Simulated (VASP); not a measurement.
# ZrTaC2 (R-3m) in VASP: a series of runs, part 2 of 2

VASP 6.6.1.

### 4 Single point, PBEsol

This run uses another cell than the first one, of 12.73 Å³/atom, 1.039 times its volume.

Input file INCAR:

```
SYSTEM = ZrTaC2
PREC = Accurate
ENCUT = 520
EDIFF = 1E-6
ISMEAR = 1
SIGMA = 0.1
LREAL = .False.
LASPH = .True.
NELM = 100
ALGO = Normal
ISIF = 2
LWAVE = .False.
LCHARG = .False.
GGA = PS
NBANDS = 24
```

Input file KPOINTS:

```
regular mesh
0
Gamma
  8 8 8
  0 0 0
```

Input file POSCAR:

```
ZrTaC2
1.0
    1.6479756118      0.9514591688      5.4105467911
   -1.6479756118      0.9514591688      5.4105467911
    0.0000000000     -1.9029183274      5.4105467911
Zr Ta C
1 1 2
Direct
    0.0000000000      0.0000000000      0.0000000000
    0.5000000000      0.5000000000      0.5000000000
    0.7547232300      0.7547232300      0.7547232300
    0.2452767700      0.2452767700      0.2452767700
```

Potentials or basis: VASP PAW PBE potentials, release 64 (Zr_sv, Ta_pv, C).

On the command line:

```sh
> cat potpaw_PBE.64/Zr_sv/POTCAR potpaw_PBE.64/Ta_pv/POTCAR potpaw_PBE.64/C/POTCAR > POTCAR
> mpirun -np 1 vasp_std > vasp.out
```

OUTCAR:

```text
SYSTEM = ZrTaC2
   PREC = Accurate
   ENCUT = 520
   EDIFF = 1E-6
   ISMEAR = 1
   LREAL = .False.
   LASPH = .True.
   NELM = 100
   ISIF = 2
   GGA = PS

 ion  position               nearest neighbor table
   1  0.000  0.000  0.000-   3 2.38   3 2.38   4 2.38   4 2.38   3 2.38   4 2.38   2 3.31   2 3.31
                             2 3.31   2 3.31   2 3.31   2 3.31
   2  0.500  0.500  0.500-   4 2.29   4 2.29   3 2.29   3 2.29   4 2.29   3 2.29   1 3.31   1 3.31
                             1 3.31   1 3.31   1 3.31   1 3.31
   3  0.755  0.755  0.755-   2 2.29   2 2.29   2 2.29   1 2.38   1 2.38   1 2.38
   4  0.245  0.245  0.245-   2 2.29   2 2.29   2 2.29   1 2.38   1 2.38   1 2.38

  LATTYP: Found a trigonal (rhomboedric) cell.
 ALAT       =     5.7354262915
 COS(alpha) =     0.8348798204

  Lattice vectors:

 A1 = (   1.6479756118,   0.9514591688,   5.4105467911)
 A2 = (  -1.6479756118,   0.9514591688,   5.4105467911)
 A3 = (   0.0000000000,  -1.9029183274,   5.4105467911)

Analysis of symmetry for initial positions (statically):
=====================================================================
 Subroutine PRICEL returns:
 Original cell was already a primitive cell.
[... 170 lines left out ...]
  ---------------------------------------------------
  free energy    TOTEN  =       -44.05274272 eV

  energy without entropy =      -44.05201341  energy(sigma->0) =      -44.05249962

 E-fermi :   8.5481     XC(G=0): -12.4888

 val. band max:        8.5477944374   @ k =   0.2500   0.1250   0.0000
 cond. band min:       8.5975152887   @ k =   0.5000   0.5000   0.3750
 fundamental gap:      0.0497208514
 Fermi energy:         8.5480612505

 k-point     1 :       0.0000    0.0000    0.0000
  band No.  band energies     occupation
      1     -40.2739      2.00000
      2     -26.6640      2.00000
      3     -26.5085      2.00000
      4     -26.5085      2.00000
      5     -18.4870      2.00000
      6     -18.0609      2.00000
[... 637 lines left out ...]
     23      13.7835      0.00000
     24      13.8816      0.00000

 [... further k-points ...]
[... 5 lines left out ...]
  --------------------------------------------------------------------------------------
  -------------------------------------------------------------------------------------
  Total       -6.1823103     -6.1823103     -6.0550698     -0.0000000     -0.0000000      0.0000000
  in kB     -194.5933703   -194.5933713   -190.5883691     -0.0000000     -0.0000001      0.0000000
  external PRESSURE =    -193.2583702 kB  Pullay stress =       0.0000000 kB

 VOLUME and BASIS-vectors are now :
 -----------------------------------------------------------------------------
  energy-cutoff  :      520.00
  volume of cell :       50.90
      direct lattice vectors                 reciprocal lattice vectors
     1.647975612  0.951459169  5.410546791     0.303402548  0.175169542  0.061608068
    -1.647975612  0.951459169  5.410546791    -0.303402548  0.175169542  0.061608068
     0.000000000 -1.902918327  5.410546791     0.000000000 -0.350339085  0.061608068

 POSITION                                       TOTAL-FORCE (eV/Angst)
 -----------------------------------------------------------------------------------
      0.00000      0.00000      0.00000         0.000000      0.000000     -0.000000
      0.00000      0.00000      8.11582        -0.000000      0.000000      0.000000
      0.00000      0.00000     12.25040         0.000000      0.000000      0.062149
      0.00000      0.00000      3.98124         0.000000     -0.000000     -0.062149
 -----------------------------------------------------------------------------------
    total drift:                               -0.000000     -0.000000     -0.000000

  FREE ENERGIE OF THE ION-ELECTRON SYSTEM (eV)
  ---------------------------------------------------
  free  energy   TOTEN  =       -44.0527427235 eV

  energy  without entropy=      -44.0520134136  energy(sigma->0) =      -44.05249962
```

stdout:

```text
POSCAR found type information on POSCAR ZrTaC
 POSCAR found :  3 types and       4 ions
 scaLAPACK will be used
 -----------------------------------------------------------------------------
|                                                                             |
|                                                                             |
|     You enforced a specific xc type in the INCAR file but a different       |
|     I HOPE YOU KNOW WHAT YOU ARE DOING!                                     |
|                                                                             |
 -----------------------------------------------------------------------------

 LDA part: xc-table for (Slater+PW92), standard interpolation
 POSCAR, INCAR and KPOINTS ok, starting setup
 FFT: planning ... GRIDC
 FFT: planning ... GRID_SOFT
 FFT: planning ... GRID
 WAVECAR not read
 entering main loop
```

Run time: 3.1 min. Hardware: 1 thread of Intel Xeon Platinum 8488C (Sapphire Rapids), shared host; peak memory 0.36 GiB.

What came out:

* Free energy: -44.0527 eV
* Pressure: -19.3 GPa
* Largest force: 0.062 eV/Å

Forces on the atoms (eV/Å):
```
Zr   0.000  0.000  0.000
Ta   0.000  0.000  0.000
C    0.000  0.000  0.062
C    0.000  0.000 -0.062
```

Caveat: the PAW data sets were made with another functional, which shifts forces and pressure a little; spin-orbit coupling is left out, which moves the levels of the heavy elements.

### 5 Summary

| cell | gap on the mesh (eV) | pressure (GPa) | largest force (eV/Å) |
| --- | --- | --- | --- |
| a = 5.662 Å, angles 33.4°, 4 atoms | none | -10.7 | - |
| a = 5.699 Å, angles 33.4°, 4 atoms | none | -15.2 | 0.03 |
| a = 5.735 Å, angles 33.4°, 4 atoms | none | -19.3 | 0.06 |

Alike in all rows: task single point; level PBEsol; potentials or basis VASP PAW PBE potentials, release 64 (Zr_sv, Ta_pv, C); no spin polarisation; k mesh 8 × 8 × 8; cutoff (eV) 520; smearing methfessel-paxton 0.1 eV.

Caveats: the PAW data sets were made with another functional, which shifts forces and pressure a little; spin-orbit coupling is left out, which moves the levels of the heavy elements.

Absolute energies hang on the potentials; compare differences alone.
